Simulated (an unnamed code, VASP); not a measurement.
# GdSe: VASP beside the unnamed code, part 2 of 2

Wanted: the spread between two codes on one cell, functional and k mesh. The cell is taken from a series of runs on this material, whose earlier steps may have relaxed, scaled, displaced or heated it; both programs get it as it stands.

VASP 6.6.1 and the unnamed code.

So far: The structure; the unnamed code: single point, HSE06.

### 3. VASP: single point, HSE06

Level of this step: HSE06, spin-polarised from a ferromagnetic start; plane waves and PAW (Gd, Se) (VASP).

The same cell, functional, mesh and smearing now go to VASP, with its own data sets.

Lines of VASP's logs that name or quote its potential files are left out.

The run reads the wave functions of an earlier VASP run, which isn't shown here.

INCAR reads:

```
SYSTEM = GdSe
PREC = Accurate
ENCUT = 450
EDIFF = 1E-06
NELM = 100
ISMEAR = -1
SIGMA = 0.05
LREAL = .FALSE.
ALGO = Normal
LHFCALC = .TRUE.
AEXX = 0.25
GGA = PE
HFSCREEN = 0.208
LASPH = .TRUE.
NBANDS = 41
ISPIN = 2
MAGMOM = 7.07 7.07 -0.03 -0.03
LMAXMIX = 6
PRECFOCK = Fast
LORBIT = 11
LWAVE = .FALSE.
LCHARG = .FALSE.
KPAR = 8
NCORE = 2
ISIF = 2
```

POSCAR reads:

```
GdSe
1.0
    0.0000000000     -2.8855000000     -2.8855000000
    0.0000000000      2.8855000000     -2.8855000000
    5.7710000000      0.0000000000      0.0000000000
Gd Se
2 2
Direct
    0.5000000000      0.5000000000      0.5000000000
    0.0000000000      0.0000000000      0.0000000000
    0.5000000000      0.5000000000      0.0000000000
    0.0000000000      0.0000000000      0.5000000000
```

KPOINTS reads:

```
Automatic mesh
0
Gamma
5 5 4
0 0 0
```

Potentials, in the order of the species: Gd and Se (PBE family, release 64).

On the command line:

```sh
mpirun -np 16 vasp_std
```

Numbers of over 12 decimals in the logs are rounded to 6 here.

The program printed:

```text
[banner, memory and clock lines left out]
running   16 mpi-ranks, on    1 nodes
 distrk:  each k-point on    2 cores,    8 groups
 distr:  one band on    2 cores,    1 groups

 POSCAR found type information on POSCAR GdSe
 POSCAR found :  2 types and       4 ions
 LDA part: xc-table for (Slater+PW92), standard interpolation
 found WAVECAR, reading the header
 POSCAR, INCAR and KPOINTS ok, starting setup
 FFT: planning ... GRIDC
 FFT: planning ... GRID_SOFT
 FFT: planning ... GRID
 reading WAVECAR
 the WAVECAR file was read successfully
 initial charge from wavefunction
 entering main loop
       N       E                     dE             d eps       ncg     rms          rms(c)
DAV:   1    -0.639024177320E+02   -0.63902E+02   -0.17778E+00  4187   0.882E+01    0.222E+01
DAV:   2    -0.639654131271E+02   -0.62995E-01   -0.69079E-01  4799   0.171E+01    0.227E+01
DAV:   3    -0.639737805962E+02   -0.83675E-02   -0.14292E-01  5368   0.314E+00    0.199E+01
DAV:   4    -0.639732311866E+02    0.54941E-03   -0.23165E-02  5652   0.106E+00    0.127E+01
DAV:   5    -0.639722149069E+02    0.10163E-02   -0.35574E-03  4831   0.913E-01    0.688E+00
DAV:   6    -0.639718245427E+02    0.39036E-03   -0.71435E-04  5103   0.332E-01    0.408E+00
DAV:   7    -0.639717305431E+02    0.94000E-04   -0.25744E-04  4886   0.222E-01    0.230E+00
DAV:   8    -0.639716930837E+02    0.37459E-04   -0.84401E-05  5232   0.128E-01    0.141E+00
DAV:   9    -0.639716874651E+02    0.56186E-05   -0.30615E-05  5087   0.738E-02    0.834E-01
DAV:  10    -0.639716859917E+02    0.14734E-05   -0.89688E-06  4637   0.419E-02    0.506E-01
DAV:  11    -0.639716862007E+02   -0.20892E-06   -0.24623E-06  3325   0.306E-02
   1 F= -.63971686E+02 E0= -.63965729E+02  d E =-.119144E-01  mag=    14.3807
```

From OUTCAR (step 3):

```text
ion  position               nearest neighbor table
   1  0.500  0.500  0.500-   3 2.89   4 2.89   3 2.89   4 2.89   4 2.89   4 2.89
   2  0.000  0.000  0.000-   3 2.89   4 2.89   4 2.89   3 2.89   3 2.89   3 2.89
   3  0.500  0.500  0.000-   1 2.89   2 2.89   1 2.89   2 2.89   2 2.89   2 2.89
   4  0.000  0.000  0.500-   1 2.89   2 2.89   2 2.89   1 2.89   1 2.89   1 2.89

  LATTYP: Found a simple tetragonal cell.
 ALAT       =     4.0807132342
 C/A-ratio  =     1.4142135624

 Subroutine GETGRP returns: Found 16 space group operations
 (whereof 16 operations were pure point group operations)

The static configuration has the point symmetry D_4h.

 Found     18 irreducible k-points:

   k-points           NKPTS =     18   k-points in BZ     NKDIM =    100   number of bands    NBANDS=     41

   dimension x,y,z NGX =    28 NGY =   28 NGZ =   40
   dimension x,y,z NGXF=    56 NGYF=   56 NGZF=   80

   ENCUT  =  450.0 eV  33.07 Ry    5.75 a.u.   7.06  7.06  9.98*2*pi/ulx,y,z

   NELECT =      48.0000    total number of electrons

 k-points in reciprocal lattice and weights: Automatic mesh
   0.00000000  0.00000000  0.00000000       0.010
   0.20000000  0.00000000  0.00000000       0.040
   0.40000000  0.00000000  0.00000000       0.040
   0.20000000  0.20000000  0.00000000       0.040
   0.40000000  0.20000000  0.00000000       0.080
   0.40000000  0.40000000  0.00000000       0.040
   0.00000000  0.00000000  0.25000000       0.020
   0.20000000  0.00000000  0.25000000       0.080
   0.40000000  0.00000000  0.25000000       0.080
[...]
0.40000000  0.20000000  0.50000000       0.080
   0.40000000  0.40000000  0.50000000       0.040

  exchange ACFDT corr.  =         0.00000000  see jH, gK, PRB 81, 115126

 average (electrostatic) potential at core
       1 -34.3750       2 -34.3750       3 -50.1961       4 -50.1961

 E-fermi :   5.8945

 spin component 1
 k-point     1 :       0.0000    0.0000    0.0000
  band No.  band energies     occupation
    ...
     30       2.4360      1.00000
     31       3.0991      1.00000
     32       5.3959      0.99995
     33       5.3959      0.99995
     34       5.3986      0.99995
     35       6.4737      0.00001
     36       6.4786      0.00001
     37       6.7518      0.00000
     38       7.7651      0.00000
     39       8.6575      0.00000
    ...

 k-point     2 :       0.2000    0.0000    0.0000
  band No.  band energies     occupation
    ...
     29       1.4728      1.00000
     30       1.8565      1.00000
     31       4.5073      1.00000
     32       5.7131      0.97414
     33       5.7574      0.93945
     34       6.3068      0.00026
     35       6.8058      0.00000
     36       8.2060      0.00000
     37       8.6133      0.00000
     38       9.0222      0.00000
    ...

 k-point     3 :       0.4000    0.0000    0.0000
  band No.  band energies     occupation
    ...
     26      -0.8822      1.00000
     27       0.1568      1.00000
     28       0.2837      1.00000
     29       0.4315      1.00000
     30       0.8718      1.00000
     31       6.6057      0.00000
     32       6.6873      0.00000
     33       6.9950      0.00000
     34       7.5228      0.00000
     35       7.8615      0.00000
    ...

 k-point     4 :       0.2000    0.2000    0.0000
  band No.  band energies     occupation
    ...
     28       0.3253      1.00000
     29       1.7597      1.00000
     30       1.7689      1.00000
     31       4.3974      1.00000
     32       5.7081      0.97653
     33       6.8667      0.00000
     34       7.2771      0.00000
     35       7.3831      0.00000
     36       7.3846      0.00000
     37       7.5730      0.00000
    ...

 k-point     5 :       0.4000    0.2000    0.0000
  band No.  band energies     occupation
    ...
     28       0.3645      1.00000
     29       0.9508      1.00000
     30       1.1070      1.00000
     31       4.5371      1.00000
     32       5.8336      0.77154
     33       7.6215      0.00000
     34       7.6815      0.00000
     35       8.4456      0.00000
     36       8.5015      0.00000
     37       8.6046      0.00000
    ...

 k-point     6 :       0.4000    0.4000    0.0000
  band No.  band energies     occupation
    ...
     28       0.9507      1.00000
     29       1.4792      1.00000
     30       1.4884      1.00000
     31       3.2821      1.00000
     32       4.0356      1.00000
     33       7.6135      0.00000
     34       8.1307      0.00000
     35       8.6354      0.00000
     36       8.9968      0.00000
     37       9.3977      0.00000
    ...

  Total        0.9448045      0.7101991      0.7101991     -0.0000000      0.0000000     -0.0000000
  in kB       15.7517685     11.8404302     11.8404302     -0.0000000      0.0000000     -0.0000000
  external PRESSURE =      13.1442096 kB  Pullay stress =       0.0000000 kB

  energy-cutoff  :      450.00
  volume of cell :       96.10
      direct lattice vectors                 reciprocal lattice vectors
     0.000000000 -2.885500000 -2.885500000     0.000000000 -0.173280194 -0.173280194
     0.000000000  2.885500000 -2.885500000     0.000000000  0.173280194 -0.173280194
     5.771000000  0.000000000  0.000000000     0.173280194  0.000000000  0.000000000

 POSITION                                       TOTAL-FORCE (eV/Angst)
 -----------------------------------------------------------------------------------
      2.88550      0.00000     -2.88550         0.000000      0.000000      0.000000
      0.00000      0.00000      0.00000         0.000000     -0.000000     -0.000000
      0.00000      0.00000     -2.88550         0.000000      0.000000      0.000000
      2.88550      0.00000      0.00000         0.000000      0.000000      0.000000
 -----------------------------------------------------------------------------------
    total drift:                                0.000001      0.000000      0.000001

  FREE ENERGIE OF THE ION-ELECTRON SYSTEM (eV)
  ---------------------------------------------------
  free  energy   TOTEN  =       -63.9716862007 eV

  energy  without entropy=      -63.9597718425  energy(sigma->0) =      -63.96572902

 total charge
# of ion       s       p       d       f       tot
--------------------------------------------------
    1        2.018   5.629   0.576   6.967  15.190
    2        2.018   5.629   0.576   6.967  15.190
    3        1.441   2.536   0.046   0.000   4.023
    4        1.441   2.536   0.046   0.000   4.023
--------------------------------------------------
tot          6.918  16.328   1.243  13.935  38.425

 magnetization (x)
# of ion       s       p       d       f       tot
--------------------------------------------------
    1       -0.007  -0.075   0.111   6.898   6.927
    2       -0.007  -0.075   0.111   6.898   6.927
    3       -0.005  -0.035   0.006   0.000  -0.034
    4       -0.005  -0.035   0.006   0.000  -0.034
--------------------------------------------------
tot         -0.024  -0.220   0.233  13.796  13.785

[... 6 further parts left out ...]
```

The magnetic state follows from one typed start and may not be the lowest.

### 4. Side by side

Known differences besides the potentials themselves: exact exchange at q = 0 is treated differently, which shows on coarse meshes; VASP keeps PBE cores, the unnamed code makes them for the functional; the data sets hold 68 valence electrons in the unnamed code (on its default PAW (the set named soft_2) files) and 48 in VASP; the cutoff is 420 eV in the unnamed code and 450 eV in VASP; VASP takes a coarser grid for exact exchange (PRECFOCK = Fast); site moments are counted in spheres of each program's own size. Total energies have different zeros and are not compared.

The two programs side by side:

| quantity | unnamed code | VASP | difference |
| --- | --- | --- | --- |
| total moment (μB) | 14.39 | 14.38 | +0.01 |
| moment on Gd1 (μB) | 7.07 | 6.93 | +0.14 |
| moment on Gd2 (μB) | 7.07 | 6.93 | +0.14 |

### 5. Summary of results

```yaml
difference_in_total_moment_single_point_hse06: 0.0100 μB
```

**Reading.** The difference in total moment is 0.0100 μB (single point, HSE06). The data sets hold unlike numbers of valence electrons (68 in the unnamed code and 48 in VASP), so part of the differences may come from the potentials. Such differences can come from data sets, numerical settings and the points named under the comparisons, not from the functional's error against experiment.

[Lines on the potential files, build, host, timing and source positions are cut from VASP's logs without a mark.]

[Logs are printed without paths, hosts, clocks, repeated set-up lines and the standing remarks that a program may print on its own settings, such as how far it seeks lower states.]

[Hosts, paths, dates, database ids (printed as entryN), source tags and the programs' standing remarks are cut or masked in the printed files.]

[VASP runs that did not converge can be left out without a line of their own.]
